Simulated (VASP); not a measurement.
# SrCd (Pm-3m) in VASP: notebook, part 2 of 2

VASP 6.6.1.

## Step 3: Single point, r2SCAN

Contents of POSCAR:

```
SrCd
1.0
    4.0434765684      0.0000000000      0.0000000000
    0.0000000000      4.0434765684      0.0000000000
    0.0000000000      0.0000000000      4.0434765684
Sr Cd
1 1
Direct
    0.5000000000      0.5000000000      0.5000000000
    0.0000000000      0.0000000000      0.0000000000
```

Contents of INCAR.step1:

```
SYSTEM = SrCd
PREC = Accurate
ENCUT = 520
ISMEAR = -1
SIGMA = 0.08
LREAL = .FALSE.
LASPH = .TRUE.
NELM = 80
NBANDS = 18
GGA = PE
ALGO = Normal
EDIFF = 1E-4
LWAVE = .TRUE.
LCHARG = .FALSE.
```

Contents of INCAR.step2:

```
SYSTEM = SrCd
PREC = Accurate
ENCUT = 520
EDIFF = 1E-6
ISMEAR = -1
SIGMA = 0.08
LREAL = .FALSE.
LASPH = .TRUE.
NELM = 80
ALGO = Normal
ISIF = 2
LWAVE = .FALSE.
LCHARG = .FALSE.
METAGGA = R2SCAN
LMIXTAU = .TRUE.
NBANDS = 18
ISTART = 1
```

Contents of KPOINTS:

```
regular mesh
0
G
  10 10 10
  0 0 0
```

Potentials or basis: VASP PAW PBE potentials, release 64 (Sr_sv, Cd).

The run is started by

```console
$ cat potpaw_PBE.64/Sr_sv/POTCAR potpaw_PBE.64/Cd/POTCAR > POTCAR
$ cp INCAR.step1 INCAR
$ mpirun -np 1 vasp_std > vasp.out
$ cp INCAR.step2 INCAR
$ mpirun -np 1 vasp_std > vasp.out
```

OUTCAR:

```text
SYSTEM = SrCd
   PREC = Accurate
   ENCUT = 520
   EDIFF = 1E-6
   ISMEAR = -1
   LREAL = .FALSE.
   LASPH = .TRUE.
   NELM = 80
   ISIF = 2
   METAGGA = R2SCAN
   ISTART = 1

 ion  position               nearest neighbor table
   1  0.500  0.500  0.500-   2 3.50   2 3.50   2 3.50   2 3.50   2 3.50   2 3.50   2 3.50   2 3.50

   2  0.000  0.000  0.000-   1 3.50   1 3.50   1 3.50   1 3.50   1 3.50   1 3.50   1 3.50   1 3.50

  LATTYP: Found a simple cubic cell.
 ALAT       =     4.0434765684

  Lattice vectors:

 A1 = (   4.0434765684,   0.0000000000,   0.0000000000)
 A2 = (   0.0000000000,   4.0434765684,   0.0000000000)
 A3 = (   0.0000000000,   0.0000000000,   4.0434765684)

Analysis of symmetry for initial positions (statically):
=====================================================================
 Subroutine PRICEL returns:
 Original cell was already a primitive cell.

 Routine SETGRP: Setting up the symmetry group for a
 simple cubic supercell.

 Subroutine GETGRP returns: Found 48 space group operations
 (whereof 48 operations were pure point group operations)
 out of a pool of 48 trial point group operations.

The static configuration has the point symmetry O_h .

Analysis of symmetry for dynamics (positions and initial velocities):
=====================================================================
 Subroutine PRICEL returns:
 Original cell was already a primitive cell.

 Routine SETGRP: Setting up the symmetry group for a
 simple cubic supercell.

 Subroutine GETGRP returns: Found 48 space group operations
 (whereof 48 operations were pure point group operations)
 out of a pool of 48 trial point group operations.

The dynamic configuration has the point symmetry O_h .

 Subroutine INISYM returns: Found 48 space group operations
 (whereof 48 operations are pure point group operations),
 and found     1 'primitive' translations

[... 103 lines left out ...]
   TEBEG  =    0.0;   TEEND  =   0.0 temperature during run
   PSTRESS=    0.0 pullay stress
   NELECT =      22.0000    total number of electrons
   NUPDOWN=      -1.0000    fix difference up-down
   EMIN   =  10.00;   EMAX   =-10.00  energy-range for DOS
   EFERMI =   0.00;   METHOD = LEGACY
   ISMEAR =    -1;   SIGMA  =   0.08  broadening in eV -4-tet -1-fermi 0-gaus
   EFERMI_NEDOS =   21; number of points for ismear=-14 and -15
   IALGO  =     38    algorithm
   IMIX   =      4    mixing-type and parameters
     AMIX     =   0.40;   BMIX     =  1.00
     AMIX_MAG =   1.60;   BMIX_MAG =  1.00
  volume/ion in A,a.u.               =      33.05       223.06
  Fermi-wavevector in a.u.,A,eV,Ry     =   1.134473  2.143843 17.511089  1.287029
  Thomas-Fermi vector in A             =   2.271177
   LORBIT       =      0    0 simple, 1 ext, 2 COOP (PROOUT), +10 PAW based schemes
   METAGGA = R2SCAN    functional components
   LHFCALC =     F    Hartree Fock is set to
   AEXX    =    0.0000 exact exchange contribution
   IVDW    =     0    specifies the selected vdW correction
   LEPSILON=     F    determine dielectric tensor
   LRPA    =     F    only Hartree local field effects (RPA)
 non-spin polarized calculation
  energy-cutoff  :      520.00
  volume of cell :       66.11
 maximum number of plane-waves:      1806
   NGX = 15   NGY = 15   NGZ = 15

 number of electron      21.9999991 magnetization

 Free energy of the ion-electron system (eV)
  ---------------------------------------------------
  ext. energy  EPLUGINS =         0.00000000
  ---------------------------------------------------
  free energy    TOTEN  =       -35.91640507 eV

  energy without entropy =      -35.88899669  energy(sigma->0) =      -35.90270088

 E-fermi :   2.1265     XC(G=0):  -9.5917

 val. band max:        2.1202879760   @ k =   0.3000   0.2000   0.2000
 cond. band min:       2.1478947566   @ k =   0.4000   0.4000   0.0000
 fundamental gap:      0.0276067806
 Fermi energy:         2.1264532052

 k-point     1 :       0.0000    0.0000    0.0000
  band No.  band energies     occupation
      1     -35.1524      2.00000
      2     -16.4745      2.00000
      3     -16.4745      2.00000
      4     -16.4745      2.00000
      5      -6.8564      2.00000
      6      -6.8564      2.00000
[... 481 lines left out ...]
      5      -6.8163      2.00000
      6      -6.7434      2.00000
[... 10 lines left out ...]
     17       9.1203      0.00000
     18       9.7312      0.00000

 [... further k-points ...]
[... 5 lines left out ...]
  --------------------------------------------------------------------------------------
  -------------------------------------------------------------------------------------
  Total        0.0314349      0.0314349      0.0314349     -0.0000000      0.0000000     -0.0000000
  in kB        0.7618292      0.7618292      0.7618292     -0.0000000      0.0000000     -0.0000000
  external PRESSURE =       0.7618292 kB  Pullay stress =       0.0000000 kB

 VOLUME and BASIS-vectors are now :
 -----------------------------------------------------------------------------
  energy-cutoff  :      520.00
  volume of cell :       66.11
      direct lattice vectors                 reciprocal lattice vectors
     4.043476568  0.000000000  0.000000000     0.247311931  0.000000000  0.000000000
     0.000000000  4.043476568  0.000000000     0.000000000  0.247311931  0.000000000
     0.000000000  0.000000000  4.043476568     0.000000000  0.000000000  0.247311931

 POSITION                                       TOTAL-FORCE (eV/Angst)
 -----------------------------------------------------------------------------------
      2.02174      2.02174      2.02174         0.000000      0.000000      0.000000
      0.00000      0.00000      0.00000         0.000000      0.000000      0.000000
 -----------------------------------------------------------------------------------
    total drift:                                0.000000      0.000000     -0.000000

  FREE ENERGIE OF THE ION-ELECTRON SYSTEM (eV)
  ---------------------------------------------------
  free  energy   TOTEN  =       -35.9164050735 eV

  energy  without entropy=      -35.8889966853  energy(sigma->0) =      -35.90270088
```

OUTCAR.step1:

```text
SYSTEM = SrCd
   PREC = Accurate
   ENCUT = 520
   ISMEAR = -1
   LREAL = .FALSE.
   LASPH = .TRUE.
[... 725 lines left out ...]
      2.02174      2.02174      2.02174         0.000000      0.000000      0.000000
      0.00000      0.00000      0.00000         0.000000      0.000000      0.000000
 -----------------------------------------------------------------------------------
    total drift:                                0.000000      0.000000     -0.000000

  FREE ENERGIE OF THE ION-ELECTRON SYSTEM (eV)
  ---------------------------------------------------
  free  energy   TOTEN  =        -3.0765130029 eV

  energy  without entropy=       -3.0492612042  energy(sigma->0) =       -3.06288710
```

Wall time 4.9 min (1 thread of Intel Xeon 8259CL, shared host); peak memory 0.22 GiB.

Results:

```
Free energy            : -35.9164 eV
Pressure               : 0.1 GPa
Band gap on the k mesh : zero (bands 11 and 12 overlap by 2.40 eV)
```

Levels at points of the mesh, in eV from the Fermi level:
```csv
k point,band 7,band 8,band 9,band 10,band 11,band 12,band 13,band 14,band 15,band 16
"(0.00, 0.00, 0.00)",-8.83,-8.83,-8.83,-5.98,1.63,1.63,4.15,4.15,4.15,5.54
"(0.50, 0.00, 0.00)",-8.87,-8.82,-8.81,-3.80,-2.37,2.12,2.48,2.48,5.61,6.45
"(0.50, 0.50, 0.00)",-8.90,-8.90,-8.70,-3.20,-0.10,-0.10,1.46,4.15,4.15,6.47
"(0.50, 0.50, 0.50)",-8.92,-8.70,-8.70,-0.78,-0.78,-0.78,-0.74,4.90,4.90,4.90
```

Caveat: the PAW data sets were made with another functional, which shifts forces and pressure a little.

## Step 4: Relaxation of cell and atoms, r2SCAN

This run uses another cell than the first one, of 32.07 Å³/atom.

Contents of POSCAR:

```
SrCd
1.0
    4.0030000000      0.0000000000      0.0000000000
    0.0000000000      4.0030000000      0.0000000000
    0.0000000000      0.0000000000      4.0030000000
Sr Cd
1 1
Direct
    0.5000000000      0.5000000000      0.5000000000
    0.0000000000      0.0000000000      0.0000000000
```

Contents of INCAR.step1:

```
PREC = Accurate
ENCUT = 600
ISMEAR = -1
SIGMA = 0.08
LREAL = F
LASPH = T
NELM = 60
GGA = PE
ALGO = Normal
EDIFF = 1E-4
LWAVE = T
LCHARG = F
```

Contents of INCAR.step2:

```
PREC = Accurate
ENCUT = 600
EDIFF = 1E-6
ISMEAR = -1
SIGMA = 0.08
LREAL = F
LASPH = T
NELM = 60
ALGO = Normal
ISIF = 3
LWAVE = F
LCHARG = F
METAGGA = R2SCAN
LMIXTAU = T
IBRION = 2
NSW = 100
EDIFFG = -0.002
ISTART = 1
```

Contents of KPOINTS:

```
regular mesh
0
Gamma
  10 10 10
```

The run is started by

```console
$ cat potpaw_PBE.64/Sr_sv/POTCAR potpaw_PBE.64/Cd/POTCAR > POTCAR
$ cp INCAR.step1 INCAR
$ mpirun -np 1 vasp_std > vasp.out
$ cp INCAR.step2 INCAR
$ mpirun -np 1 vasp_std > vasp.out
```

Wall time 9.8 min (1 thread of Intel Xeon 8259CL, shared host); peak memory 0.26 GiB.

The run converged. Its results:

* Free energy: -35.9159 eV
* Relaxed volume: 33.09 Å³/atom
* Relaxed cell: a = 4.045 Å, b = 4.045 Å, c = 4.045 Å, α = 90.00°, β = 90.00°, γ = 90.00°
* Space group after relaxing (to 0.1 Å): Pm-3m (No. 221)
* Energy gained by relaxing: 2.7 meV/atom
* Ionic steps: 4
* Pressure after relaxing: 0.0 GPa
* Band gap on the k mesh: zero (bands 11 and 12 overlap by 2.40 eV)

Step by step:
```
step  energy change (eV)  largest force (eV/Å)  pressure (GPa)  volume (Å³)
   1              0.0000                0.0000            0.90        64.14
   2             -0.0053                0.0000            0.15        65.83
   3             -0.0055                0.0000           -0.03        66.24
   4             -0.0055                0.0000            0.00        66.18
```

Final structure:
```yaml
crystal:
  lattice:
    - [4.04483, 0.00000, 0.00000]
    - [0.00000, 4.04483, 0.00000]
    - [0.00000, 0.00000, 4.04483]
  atoms:
    - { symbol: Sr, position: [0.50000, 0.50000, 0.50000] }
    - { symbol: Cd, position: [0.00000, 0.00000, 0.00000] }
```

Levels at points of the mesh, in eV from the Fermi level:
| k point | band 8 | band 9 | band 10 | band 11 | band 12 | band 13 | band 14 | band 15 |
| --- | --- | --- | --- | --- | --- | --- | --- | --- |
| (0.00, 0.00, 0.00) | -8.83 | -8.83 | -5.98 | 1.63 | 1.63 | 4.15 | 4.15 | 4.15 |
| (0.50, 0.00, 0.00) | -8.82 | -8.81 | -3.80 | -2.37 | 2.12 | 2.48 | 2.48 | 5.61 |
| (0.50, 0.50, 0.00) | -8.89 | -8.70 | -3.20 | -0.10 | -0.10 | 1.46 | 4.15 | 4.15 |
| (0.50, 0.50, 0.50) | -8.70 | -8.70 | -0.77 | -0.77 | -0.77 | -0.74 | 4.90 | 4.90 |

Caveat: the PAW data sets were made with another functional, which shifts forces and pressure a little.

The gap in the log of VASP goes by the Fermi energy; the results here count the filled bands.